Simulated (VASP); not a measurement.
# K2NaRhF6 (Fm-3m) in VASP: further runs

The runs below take K2NaRhF6 through single point, with r2SCAN.

Everything below comes from runs of VASP 6.6.1. Logs are shortened: lines on timing, memory, paths and dates and some standing lists are left out, and cuts for length are marked.

## (1) The cell of the first run

Symmetry: Fm-3m, No. 225, cubic system. Conventional cell: a = 8.164 Å, b = 8.164 Å, c = 8.164 Å, α = 90.00°, β = 90.00°, γ = 90.00°. Within 3.8 Å of K (site symmetry -43m) lie 12 F at 2.89 Å and 4 Na at 3.54 Å and 4 Rh at 3.54 Å. Na (site symmetry m-3m) has 6 F at 2.12 Å within 2.8 Å. Rh (site symmetry m-3m) has 6 F at 1.96 Å within 2.6 Å. F (site symmetry 4mm) has 1 Rh at 1.96 Å and 1 Na at 2.12 Å within 2.6 Å.

## (2) Single point, r2SCAN

Contents of POSCAR:

```
K2NaRhF6
1.0
    0.0000000000      4.0819608900      4.0819608900
    4.0819608900      0.0000000000      4.0819608900
    4.0819608900      4.0819608900      0.0000000000
K Na Rh F
2 1 1 6
Direct
    0.2500000000      0.2500000000      0.2500000000
    0.7500000000      0.7500000000      0.7500000000
    0.5000000000      0.5000000000      0.5000000000
    0.0000000000      0.0000000000      0.0000000000
    0.7598143050      0.2401856950      0.2401856950
    0.2401856950      0.7598143050      0.2401856950
    0.2401856950      0.7598143050      0.7598143050
    0.7598143050      0.2401856950      0.7598143050
    0.2401856950      0.2401856950      0.7598143050
    0.7598143050      0.7598143050      0.2401856950
```

Contents of INCAR.step1:

```
SYSTEM = K2NaRhF6
PREC     = Accurate       ! precision mode
ENCUT    = 520            ! plane-wave cutoff, eV
ISMEAR   = -1             ! smearing method
SIGMA    = 0.02           ! smearing width, eV
LREAL    = .FALSE.        ! projectors in reciprocal space
LASPH    = .TRUE.         ! aspherical terms in the spheres
NELM     = 60             ! most SCF steps
NBANDS   = 52             ! bands
GGA      = PE             ! functional
ALGO     = Normal         ! electronic algorithm
EDIFF    = 1E-4           ! SCF threshold, eV
LWAVE    = .TRUE.         ! write WAVECAR
LCHARG   = .FALSE.        ! write CHGCAR
```

Contents of INCAR.step2:

```
SYSTEM = K2NaRhF6
PREC     = Accurate       ! precision mode
ENCUT    = 520            ! plane-wave cutoff, eV
EDIFF    = 1E-6           ! SCF threshold, eV
ISMEAR   = -1             ! smearing method
SIGMA    = 0.02           ! smearing width, eV
LREAL    = .FALSE.        ! projectors in reciprocal space
LASPH    = .TRUE.         ! aspherical terms in the spheres
NELM     = 60             ! most SCF steps
ALGO     = Normal         ! electronic algorithm
ISIF     = 2              ! what is computed and relaxed
LWAVE    = .FALSE.        ! write WAVECAR
LCHARG   = .FALSE.        ! write CHGCAR
METAGGA  = R2SCAN         ! meta-GGA
LMIXTAU  = .TRUE.       
NBANDS   = 52             ! bands
ISTART   = 1
```

Contents of KPOINTS:

```
Automatic mesh
0
G
  6 6 6
  0 0 0
```

Potentials or basis: VASP PAW PBE potentials, release 64 (K_sv, Na_pv, Rh_pv, F).

On the command line:

```sh
$ cat potpaw_PBE.64/K_sv/POTCAR potpaw_PBE.64/Na_pv/POTCAR potpaw_PBE.64/Rh_pv/POTCAR potpaw_PBE.64/F/POTCAR > POTCAR
$ cp INCAR.step1 INCAR
$ mpirun -np 1 vasp_std > vasp.out
$ cp INCAR.step2 INCAR
$ mpirun -np 1 vasp_std > vasp.out
```

OUTCAR:

```text
SYSTEM = K2NaRhF6
   PREC = Accurate
   ENCUT = 520
   EDIFF = 1E-6
   ISMEAR = -1
   LREAL = .FALSE.
   LASPH = .TRUE.
   NELM = 60
   ISIF = 2
   METAGGA = R2SCAN
   ISTART = 1

 ion  position               nearest neighbor table
   1  0.250  0.250  0.250-   4 3.54   4 3.54   4 3.54   4 3.54
   2  0.750  0.750  0.750-   4 3.54   4 3.54   4 3.54   4 3.54
   3  0.500  0.500  0.500-   5 2.12   6 2.12   7 2.12   8 2.12   9 2.12  10 2.12
   4  0.000  0.000  0.000-   5 1.96   6 1.96   7 1.96   8 1.96   9 1.96  10 1.96   2 3.54   2 3.54
                             2 3.54   1 3.54   1 3.54   1 3.54   2 3.54   1 3.54
   5  0.760  0.240  0.240-   4 1.96   3 2.12
   6  0.240  0.760  0.240-   4 1.96   3 2.12
   7  0.240  0.760  0.760-   4 1.96   3 2.12
   8  0.760  0.240  0.760-   4 1.96   3 2.12
   9  0.240  0.240  0.760-   4 1.96   3 2.12
  10  0.760  0.760  0.240-   4 1.96   3 2.12

  LATTYP: Found a face centered cubic cell.
 ALAT       =     8.1639217800

  Lattice vectors:

 A1 = (   0.0000000000,   4.0819608900,   4.0819608900)
 A2 = (   4.0819608900,   0.0000000000,   4.0819608900)
 A3 = (   4.0819608900,   4.0819608900,   0.0000000000)

Analysis of symmetry for initial positions (statically):
=====================================================================
 Subroutine PRICEL returns:
 Original cell was already a primitive cell.

 Routine SETGRP: Setting up the symmetry group for a
 face centered cubic supercell.

 Subroutine GETGRP returns: Found 48 space group operations
 (whereof 48 operations were pure point group operations)
 out of a pool of 48 trial point group operations.

The static configuration has the point symmetry O_h .

Analysis of symmetry for dynamics (positions and initial velocities):
=====================================================================
 Subroutine PRICEL returns:
 Original cell was already a primitive cell.

 Routine SETGRP: Setting up the symmetry group for a
 face centered cubic supercell.

 Subroutine GETGRP returns: Found 48 space group operations
 (whereof 48 operations were pure point group operations)
 out of a pool of 48 trial point group operations.

The dynamic configuration has the point symmetry O_h .

 Subroutine INISYM returns: Found 48 space group operations
 (whereof 48 operations are pure point group operations),
 and found     1 'primitive' translations

----------------------------------------------------------------------------------------

                                     Primitive cell

  volume of cell :     136.0306

  direct lattice vectors                    reciprocal lattice vectors
     0.000000000  4.081960890  4.081960890    -0.122490150  0.122490150  0.122490150
     4.081960890  0.000000000  4.081960890     0.122490150 -0.122490150  0.122490150
     4.081960890  4.081960890  0.000000000     0.122490150  0.122490150 -0.122490150

  length of vectors
     5.772764452  5.772764452  5.772764452     0.212159163  0.212159163  0.212159163

  position of ions in fractional coordinates (direct lattice)
     0.250000000  0.250000000  0.250000000
     0.750000000  0.750000000  0.750000000
     0.500000000  0.500000000  0.500000000
     0.000000000  0.000000000  0.000000000
     0.759814305  0.240185695  0.240185695
     0.240185695  0.759814305  0.240185695
     0.240185695  0.759814305  0.759814305
     0.759814305  0.240185695  0.759814305
     0.240185695  0.240185695  0.759814305
     0.759814305  0.759814305  0.240185695

  ion indices of the primitive-cell ions
   primitive index   ion index
                 1           1
                 2           2
                 3           3
                 4           4
                 5           5
                 6           6
                 7           7
                 8           8
                 9           9
                10          10

----------------------------------------------------------------------------------------

 KPOINTS: Automatic mesh

Automatic generation of k-mesh.
 Grid dimensions read from file:
[... 47 lines left out ...]
   IVDW    =     0    specifies the selected vdW correction
   LEPSILON=     F    determine dielectric tensor
   LRPA    =     F    only Hartree local field effects (RPA)
 non-spin polarized calculation
  energy-cutoff  :      520.00
  volume of cell :      136.03
 maximum number of plane-waves:      3695
 NGX is ok and might be reduce to    48
   NGX = 21   NGY = 21   NGZ = 21

 number of electron      81.9999956 magnetization

 Free energy of the ion-electron system (eV)
  ---------------------------------------------------
  ext. energy  EPLUGINS =         0.00000000
  ---------------------------------------------------
  free energy    TOTEN  =       -84.68042650 eV

  energy without entropy =      -84.68042650  energy(sigma->0) =      -84.68042650

 E-fermi :   1.4133     XC(G=0): -10.2940

 val. band max:        0.8384482133   @ k =   0.5000   0.5000   0.0000
 cond. band min:       3.5601503192   @ k =   0.5000   0.5000   0.0000
 fundamental gap:      2.7217021059
 Fermi energy:         1.4132811920

 k-point     1 :       0.0000    0.0000    0.0000
  band No.  band energies     occupation
      1     -46.8017      2.00000
      2     -46.8016      2.00000
      3     -46.8016      2.00000
      4     -28.7538      2.00000
      5     -28.7117      2.00000
      6     -23.3607      2.00000
[... 44 lines left out ...]
     51      11.3852      0.00000
     52      11.3852      0.00000

 k-point     2 :       0.1667    0.0000    0.0000
  band No.  band energies     occupation
      1     -46.8017      2.00000
      2     -46.8016      2.00000
      3     -46.8016      2.00000
      4     -28.7501      2.00000
      5     -28.7137      2.00000
      6     -23.3683      2.00000
[... 44 lines left out ...]
     51      11.3977      0.00000
     52      11.3977      0.00000
[... 713 lines left out ...]
     51      11.1540      0.00000
     52      11.4359      0.00000

 k-point    16 :      -0.3333    0.5000    0.1667
  band No.  band energies     occupation
      1     -46.8017      2.00000
      2     -46.8017      2.00000
      3     -46.8016      2.00000
      4     -28.7313      2.00000
      5     -28.7245      2.00000
      6     -23.3157      2.00000
[... 44 lines left out ...]
     51      11.4361      0.00000
     52      11.4493      0.00000

------------------------ aborting loop because EDIFF is reached ----------------------------------------

  FORCE on cell =-STRESS in cart. coord.  units (eV):
  Direction    XX          YY          ZZ          XY          YZ          ZX
  --------------------------------------------------------------------------------------
  -------------------------------------------------------------------------------------
  Total        3.2954689      3.2954689      3.2954689     -0.0000000     -0.0000000      0.0000000
  in kB       38.8142574     38.8142574     38.8142574     -0.0000000     -0.0000000      0.0000000
  external PRESSURE =      38.8142574 kB  Pullay stress =       0.0000000 kB

 VOLUME and BASIS-vectors are now :
 -----------------------------------------------------------------------------
  energy-cutoff  :      520.00
  volume of cell :      136.03
      direct lattice vectors                 reciprocal lattice vectors
     0.000000000  4.081960890  4.081960890    -0.122490150  0.122490150  0.122490150
     4.081960890  0.000000000  4.081960890     0.122490150 -0.122490150  0.122490150
     4.081960890  4.081960890  0.000000000     0.122490150  0.122490150 -0.122490150

 POSITION                                       TOTAL-FORCE (eV/Angst)
 -----------------------------------------------------------------------------------
      2.04098      2.04098      2.04098        -0.000000     -0.000000     -0.000000
      6.12294      6.12294      6.12294         0.000000      0.000000      0.000000
      4.08196      4.08196      4.08196        -0.000000      0.000000      0.000000
      0.00000      0.00000      0.00000        -0.000000      0.000000      0.000000
      1.96086      4.08196      4.08196         0.105533      0.000000      0.000000
      4.08196      1.96086      4.08196        -0.000000      0.105533      0.000000
      6.20306      4.08196      4.08196        -0.105533      0.000000      0.000000
      4.08196      6.20306      4.08196        -0.000000     -0.105533      0.000000
      4.08196      4.08196      1.96086        -0.000000      0.000000      0.105533
      4.08196      4.08196      6.20306        -0.000000      0.000000     -0.105533
 -----------------------------------------------------------------------------------
    total drift:                               -0.000000     -0.000000     -0.000000

  FREE ENERGIE OF THE ION-ELECTRON SYSTEM (eV)
  ---------------------------------------------------
  free  energy   TOTEN  =       -84.6804265003 eV

  energy  without entropy=      -84.6804265003  energy(sigma->0) =      -84.68042650
```

Wall time 14 min (1 thread of Intel Xeon 8259CL, shared host); peak memory 0.43 GiB.

What came out:

| Property | Result |
| --- | --- |
| Free energy | -84.6804 eV |
| Pressure | 3.9 GPa |
| Largest force | 0.106 eV/Å |
| Band gap on the k mesh | 2.72 eV |

Forces in eV/Å, atoms in the order of the input:
```
K    0.000  0.000  0.000
K    0.000  0.000  0.000
Na   0.000  0.000  0.000
Rh   0.000  0.000  0.000
F    0.106  0.000  0.000
F    0.000  0.106  0.000
F   -0.106  0.000  0.000
F    0.000 -0.106  0.000
F    0.000  0.000  0.106
F    0.000  0.000 -0.106
```

Levels at points of the mesh, in eV from the valence-band top:
```csv
k point,band 38,band 39,band 40,band 41,band 42,band 43,band 44,band 45
"(0.00, 0.00, 0.00)",-3.07,-0.25,-0.25,-0.25,3.15,3.15,5.37,7.95
"(0.50, 0.00, 0.00)",-3.27,-0.17,-0.12,-0.12,3.07,3.07,7.50,7.83
"(0.50, 0.50, 0.00)",-3.08,-0.27,0.00,0.00,2.72,3.16,7.81,8.57
```

Caveat: the cell stands under pressure; the PAW data sets were made with another functional, which shifts forces and pressure a little. A k mesh can miss the band edges.

(Part 1 of 2 ends here.)
